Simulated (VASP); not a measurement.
# Si (Fmmm) in VASP: a series of runs

Si is run at these levels: PBE+D3(BJ); tasks: single point.

Program: VASP 6.6.1. These are calculated values, not measurements. Logs are shortened: lines on timing, memory, paths and dates and some standing lists are left out, and cuts for length are marked.

## (1) The cell of the first run

Symmetry: Fmmm, No. 69, orthorhombic system. Conventional cell: a = 2.619 Å, b = 4.237 Å, c = 4.924 Å, α = 90.00°, β = 90.00°, γ = 90.00°. Within 3.3 Å of Si (site symmetry mmm) lie 14 Si at 2.49 to 3.25 Å.

## (2) Single point, PBE+D3(BJ) (strain -0.1500 x Voigt [0, 0, 0, 0, 0, 1])

The input, INCAR:

```
SYSTEM = Si
ALGO     = Normal         ! electronic algorithm
EDIFF    = 1E-6           ! SCF threshold, eV
ENCUT    = 520            ! plane-wave cutoff, eV
GGA      = PE             ! functional
ISIF     = 2              ! what is computed and relaxed
ISMEAR   = 0              ! smearing method
IVDW     = 12             ! dispersion correction
LASPH    = .TRUE.         ! aspherical terms in the spheres
LCHARG   = .TRUE.         ! write CHGCAR
LELF     = .TRUE.         ! ELF
LREAL    = .FALSE.        ! projectors in reciprocal space
LVHAR    = .TRUE.       
LWAVE    = .FALSE.        ! write WAVECAR
NBANDS   = 8              ! bands
NELM     = 100            ! most SCF steps
PREC     = Accurate       ! precision mode
SIGMA    = 0.15           ! smearing width, eV
```

The input, KPOINTS:

```
k-points
0
G
  30 30 30
  0 0 0
```

The input, POSCAR:

```
Si
1.0
   -1.7410288611      1.7410288611      1.3095711304
    1.7410288611     -1.7410288611      1.3095711304
    1.4980946015      1.4980946015     -1.3095711304
Si
1
Direct
    0.0000000000      0.0000000000      0.0000000000
```

Potentials or basis: VASP PAW PBE potentials, release 64 (Si).

Command:

```
$ cat potpaw_PBE.64/Si/POTCAR > POTCAR
$ mpirun -np 1 vasp_std > vasp.out
```

OUTCAR:

```text
SYSTEM = Si
   EDIFF = 1E-6
   ENCUT = 520
   GGA = PE
   ISIF = 2
   ISMEAR = 0
   IVDW = 12
   LASPH = .TRUE.
   LREAL = .FALSE.
   NELM = 100
   PREC = Accurate
 IVDW          = 12

 ion  position               nearest neighbor table
   1  0.000  0.000  0.000-

  LATTYP: Found a face centered orthorhombic cell.
 ALAT       =     2.6191422608
 B/A-ratio  =     1.6178011671
 C/A-ratio  =     1.8801473022

  Lattice vectors:

 A1 = (   3.2391234626,  -0.2429342596,   0.0000000000)
 A2 = (   1.7410288611,  -1.7410288611,  -1.3095711304)
 A3 = (   1.4980946015,   1.4980946015,  -1.3095711304)

Analysis of symmetry for initial positions (statically):
=====================================================================
 Subroutine PRICEL returns:
 Original cell was already a primitive cell.

 Routine SETGRP: Setting up the symmetry group for a
 face centered orthorhombic supercell.

 Subroutine GETGRP returns: Found  8 space group operations
 (whereof  8 operations were pure point group operations)
 out of a pool of  8 trial point group operations.

The static configuration has the point symmetry D_2h.

Analysis of symmetry for dynamics (positions and initial velocities):
=====================================================================
 Subroutine PRICEL returns:
 Original cell was already a primitive cell.

 Routine SETGRP: Setting up the symmetry group for a
 face centered orthorhombic supercell.

 Subroutine GETGRP returns: Found  8 space group operations
 (whereof  8 operations were pure point group operations)
 out of a pool of  8 trial point group operations.

The dynamic configuration has the point symmetry D_2h.

 Subroutine INISYM returns: Found  8 space group operations
 (whereof  8 operations are pure point group operations),
 and found     1 'primitive' translations

----------------------------------------------------------------------------------------

                                     Primitive cell

  volume of cell :      13.6626

  direct lattice vectors                    reciprocal lattice vectors
    -1.741028861  1.741028861  1.309571130     0.023285393  0.310471901  0.381804385
     1.741028861 -1.741028861  1.309571130     0.310471901  0.023285393  0.381804385
     1.498094602  1.498094602 -1.309571130     0.333757294  0.333757294  0.000000000

  length of vectors
     2.788788184  2.788788184  2.490692959     0.492655660  0.492655660  0.472004091

  position of ions in fractional coordinates (direct lattice)
     0.000000000  0.000000000  0.000000000

  ion indices of the primitive-cell ions
   primitive index   ion index
                 1           1

----------------------------------------------------------------------------------------

 KPOINTS: k-points

Automatic generation of k-mesh.
 Grid dimensions read from file:
 generate k-points for:   30   30   30

 Generating k-lattice:

  Cartesian coordinates                     Fractional coordinates (reciprocal lattice)
     0.000776180  0.010349063  0.012726813     0.033333333  0.000000000  0.000000000
     0.010349063  0.000776180  0.012726813     0.000000000  0.033333333  0.000000000
     0.011125243  0.011125243  0.000000000     0.000000000  0.000000000  0.033333333

  Length of vectors
     0.016421855  0.016421855  0.015733470

  Shift w.r.t. Gamma in fractional coordinates (k-lattice)
     0.000000000  0.000000000  0.000000000

 Subroutine IBZKPT returns following result:
 ===========================================

 Found   3736 irreducible k-points:

 Following reciprocal coordinates:
            Coordinates               Weight
  0.000000  0.000000  0.000000      1.000000
  0.033333 -0.000000  0.000000      8.000000
  0.066667  0.000000 -0.000000      8.000000
  0.100000 -0.000000 -0.000000      8.000000
  0.133333  0.000000  0.000000      8.000000
  0.166667 -0.000000  0.000000      8.000000
[... 16 lines left out ...]
  0.233333  0.033333 -0.000000      8.000000
  0.266667  0.033333 -0.000000      8.000000
 [... further k-points ...]
   k-points           NKPTS =   3736   k-points in BZ     NKDIM =   3736   number of bands    NBANDS=      8
   number of dos      NEDOS =    301   number of ions     NIONS =      1
   total plane-waves  NPLWV =  11520
   dimension x,y,z NGX =    24 NGY =   24 NGZ =   20
   dimension x,y,z NGXF=    48 NGYF=   48 NGZF=   40
   ions per type =               1
   NGX,Y,Z   is equivalent  to a cutoff of  14.31, 14.31, 13.35 a.u.
   NGXF,Y,Z  is equivalent  to a cutoff of  28.61, 28.61, 26.70 a.u.
 SYSTEM =  Si
   PREC   = accura    normal or accurate (medium, high low for compatibility)
   ISTART =      0    job   : 0-new  1-cont  2-samecut
   ICHARG =      2    charge: 1-file 2-atom 10-const
   ISPIN  =      1    spin polarized calculation?
   LNONCOLLINEAR =      F non collinear calculations
   LSORBIT =      F    spin-orbit coupling
   LASPH  =      T    aspherical Exc in radial PAW
   ENCUT  =  520.0 eV  38.22 Ry    6.18 a.u.   5.19  5.19  4.63*2*pi/ulx,y,z
   NELM   =    100;   NELMIN=  2; NELMDL= -5     # of ELM steps
   EDIFF  = 0.1E-05   stopping-criterion for ELM
   LREAL  =      F    real-space projection
   EDIFFG = 0.1E-04   stopping-criterion for IOM
   NSW    =      0    number of steps for IOM
   IBRION =     -1    ionic relax: 0-MD 1-quasi-New 2-CG
   NFREE  =      0    steps in history (QN), initial steepest desc. (CG)
   ISIF   =      2    stress and relaxation
   ISYM   =      2    0-nonsym 1-usesym 2-fastsym
   POTIM  = 0.5000    time-step for ionic-motion
   TEBEG  =    0.0;   TEEND  =   0.0 temperature during run
   PSTRESS=    0.0 pullay stress
   NELECT =       4.0000    total number of electrons
   NUPDOWN=      -1.0000    fix difference up-down
   EMIN   =  10.00;   EMAX   =-10.00  energy-range for DOS
   EFERMI =   0.00;   METHOD = LEGACY
   ISMEAR =     0;   SIGMA  =   0.15  broadening in eV -4-tet -1-fermi 0-gaus
   EFERMI_NEDOS =   21; number of points for ismear=-14 and -15
   IALGO  =     38    algorithm
   IMIX   =      4    mixing-type and parameters
     AMIX     =   0.40;   BMIX     =  1.00
     AMIX_MAG =   1.60;   BMIX_MAG =  1.00
  volume/ion in A,a.u.               =      13.66        92.20
  Fermi-wavevector in a.u.,A,eV,Ry     =   1.087051  2.054229 16.077741  1.181681
  Thomas-Fermi vector in A             =   2.223202
   LORBIT       =      0    0 simple, 1 ext, 2 COOP (PROOUT), +10 PAW based schemes
   GGA     = PE    functional components
   LHFCALC =     F    Hartree Fock is set to
   AEXX    =    0.0000 exact exchange contribution
   IVDW    =    12    specifies the selected vdW correction
   LEPSILON=     F    determine dielectric tensor
   LRPA    =     F    only Hartree local field effects (RPA)
 non-spin polarized calculation
 Gauss-broadening in eV      SIGMA  =   0.15
  energy-cutoff  :      520.00
  volume of cell :       13.66
 maximum number of plane-waves:       380
 NGX is ok and might be reduce to    24
   NGX = 11   NGY = 11   NGZ =  9

 number of electron       4.0000000 magnetization

 Free energy of the ion-electron system (eV)
  ---------------------------------------------------
  ext. energy  EPLUGINS =         0.00000000
  ---------------------------------------------------
  free energy    TOTEN  =        -4.86792754 eV

  energy without entropy =       -4.86350408  energy(sigma->0) =       -4.86571581

 E-fermi :  10.8518     XC(G=0): -11.4016

 val. band max:       10.8487397243   @ k =  -0.4667   0.4667   0.4333
 cond. band min:      10.8525508152   @ k =   0.2000   0.2000   0.1667
 fundamental gap:      0.0038110910
 Fermi energy:        10.8518183913

 k-point     1 :       0.0000    0.0000    0.0000
  band No.  band energies     occupation
      1      -4.1273      2.00000
      2      17.7873      0.00000
      3      18.9494      0.00000
      4      24.7988      0.00000
      5      25.0364      0.00000
      6      25.3604      0.00000
      7      25.7475      0.00000
      8      27.7188      0.00000

 k-point     2 :       0.0333   -0.0000    0.0000
  band No.  band energies     occupation
      1      -4.0882      2.00000
      2      17.5136      0.00000
      3      19.2538      0.00000
      4      24.1102      0.00000
      5      24.5952      0.00000
      6      25.6837      0.00000
      7      26.2325      0.00000
      8      27.4178      0.00000

 k-point     3 :       0.0667    0.0000   -0.0000
  band No.  band energies     occupation
      1      -3.9709      2.00000
      2      17.0248      0.00000
      3      19.8101      0.00000
      4      23.0842      0.00000
      5      23.7694      0.00000
      6      25.9077      0.00000
      7      26.6888      0.00000
      8      27.0019      0.00000

 k-point     4 :       0.1000   -0.0000   -0.0000
  band No.  band energies     occupation
      1      -3.7755      2.00000
      2      16.5333      0.00000
      3      20.2577      0.00000
      4      21.9407      0.00000
      5      23.0443      0.00000
      6      25.4786      0.00000
      7      26.1764      0.00000
      8      27.8654      0.00000

 k-point     5 :       0.1333    0.0000    0.0000
  band No.  band energies     occupation
      1      -3.5022      2.00000
      2      16.0835      0.00000
      3      19.7929      0.00000
      4      21.4493      0.00000
      5      22.4121      0.00000
      6      24.6420      0.00000
      7      25.9916      0.00000
      8      28.8006      0.00000
[... 177 lines left out ...]
 k-point    22 :       0.2000    0.0333   -0.0000
  band No.  band energies     occupation
      1      -2.3744      2.00000
      2      15.7185      0.00000
      3      16.3326      0.00000
      4      20.1904      0.00000
      5      20.6069      0.00000
      6      22.7429      0.00000
      7      26.1759      0.00000
      8      28.2184      0.00000

 k-point    23 :       0.2333    0.0333   -0.0000
  band No.  band energies     occupation
      1      -1.8195      2.00000
      2      14.2790      0.00000
      3      16.0179      0.00000
      4      19.4044      0.00000
      5      20.2028      0.00000
      6      22.6313      0.00000
      7      26.8367      0.00000
      8      28.2015      0.00000

 k-point    24 :       0.2667    0.0333   -0.0000
  band No.  band energies     occupation
      1      -1.1892      2.00000
      2      12.8047      0.00000
      3      15.8036      0.00000
      4      18.6327      0.00000
      5      19.8676      0.00000
      6      22.4050      0.00000
      7      27.7694      0.00000
      8      28.2893      0.00000

 [... further k-points ...]

------------------------ aborting loop because EDIFF is reached ----------------------------------------

 Edisp (eV)   -0.45572

 E8    (eV) :    -0.1867

  FORCE on cell =-STRESS in cart. coord.  units (eV):
  Direction    XX          YY          ZZ          XY          YZ          ZX
  --------------------------------------------------------------------------------------
  -------------------------------------------------------------------------------------
  Total       0.24417     0.24417     0.26859     0.80357     0.00000     0.00000
  in kB      28.63332    28.63332    31.49732    94.23190     0.00000     0.00000
  external pressure =       29.59 kB  Pullay stress =        0.00 kB

 VOLUME and BASIS-vectors are now :
 -----------------------------------------------------------------------------
  energy-cutoff  :      520.00
  volume of cell :       13.66
      direct lattice vectors                 reciprocal lattice vectors
    -1.741028861  1.741028861  1.309571130     0.023285393  0.310471901  0.381804385
     1.741028861 -1.741028861  1.309571130     0.310471901  0.023285393  0.381804385
     1.498094602  1.498094602 -1.309571130     0.333757294  0.333757294  0.000000000

 POSITION                                       TOTAL-FORCE (eV/Angst)
 -----------------------------------------------------------------------------------
      0.00000      0.00000      0.00000         0.000000      0.000000      0.000000
 -----------------------------------------------------------------------------------
    total drift:                                0.000000      0.000000     -0.000000

  FREE ENERGIE OF THE ION-ELECTRON SYSTEM (eV)
  ---------------------------------------------------
  free  energy   TOTEN  =        -5.3236487074 eV

  energy  without entropy=       -5.3192252421  energy(sigma->0) =       -5.32143697
```

It took 5.2 min on 1 thread of Intel Xeon Platinum 8259CL at 2.50GHz (Skylake/Cascade Lake), shared host; peak memory 0.44 GiB.

What came out:

```
Free energy                : -5.3236 eV
Pressure                   : 3.0 GPa
Band gap on the k mesh     : zero (band 2 reaches 18.24 eV, above the bottom of band 3 at 7.11 eV)
Dispersion energy per atom : -0.456 eV
```

Levels at points of the mesh, in eV from the Fermi level:
```tsv
k point	band 1	band 2	band 3	band 4	band 5	band 6
(0.00, 0.00, 0.00)	-14.98	6.94	8.10	13.95	14.18	14.51
(0.50, 0.00, 0.00)	-6.64	-6.09	4.03	5.70	8.10	10.33
(0.50, 0.50, 0.00)	-10.15	-7.85	10.84	11.57	13.30	13.69
(0.00, 0.00, 0.50)	-7.13	-6.96	7.90	10.41	10.95	11.61
(0.50, 0.50, 0.50)	-3.36	-1.27	-1.20	1.28	4.24	6.73
```

Caveat: the cell differs from its parent crystal (strain -0.1500 x Voigt [0, 0, 0, 0, 0, 1]); pairwise dispersion overbinds metals, which lowers pressure and volume.

## (3) Single point, PBE+D3(BJ) (strain +0.1312 x Voigt [0, 0, 0, 0, 0, 1])

The input, INCAR:

```
  PREC = Accurate
  ENCUT = 520
  EDIFF = 1E-7
  ISMEAR = 0
  SIGMA = 0.15
  LREAL = False
  LASPH = True
  NELM = 100
  ALGO = Normal
  ISIF = 2
  LWAVE = False
  LCHARG = True
  GGA = PE
  IVDW = 12
  LELF = True
  LVHAR = True
  NBANDS = 8
```

The input, KPOINTS:

```
regular mesh
0
Gamma
  30 30 30
```

The input, POSCAR:

```
Si
1.0
   -1.5133184817      1.5133184817      1.3095711304
    1.5133184817     -1.5133184817      1.3095711304
    1.7258049809      1.7258049809     -1.3095711304
Si
1
Direct
    0.0000000000      0.0000000000      0.0000000000
```

Potentials or basis: VASP PAW PBE potentials, release 64 (Si).

Command:

```
$ cat potpaw_PBE.64/Si/POTCAR > POTCAR
$ mpirun -np 1 vasp_std > vasp.out
```

It took 5.7 min on 1 thread of Intel Xeon Platinum 8259CL at 2.50GHz (Skylake/Cascade Lake), shared host; peak memory 0.44 GiB.

It converged, with:

```
Free energy                : -5.3382 eV
Pressure                   : 2.2 GPa
Band gap on the k mesh     : zero (band 2 reaches 18.58 eV, above the bottom of band 3 at 7.12 eV)
Dispersion energy per atom : -0.455 eV
```

Stress tensor (GPa, compression positive):
```
 2.14 -8.21  0.00
-8.21  2.14  0.00
 0.00  0.00  2.43
```

Levels at points of the mesh, in eV from the Fermi level:
```tsv
k point	band 1	band 2	band 3	band 4	band 5
(0.00, 0.00, 0.00)	-14.96	7.33	8.36	13.51	14.33
(0.50, 0.00, 0.00)	-6.62	-6.09	4.17	5.82	7.83
(0.50, 0.50, 0.00)	-7.19	-7.18	8.08	10.59	11.07
(0.00, 0.00, 0.50)	-9.97	-7.81	10.64	11.59	13.14
(0.50, 0.50, 0.50)	-3.27	-1.38	-1.31	1.23	4.27
```

Caveat: the cell differs from its parent crystal (strain +0.1312 x Voigt [0, 0, 0, 0, 0, 1]); pairwise dispersion overbinds metals, which lowers pressure and volume.
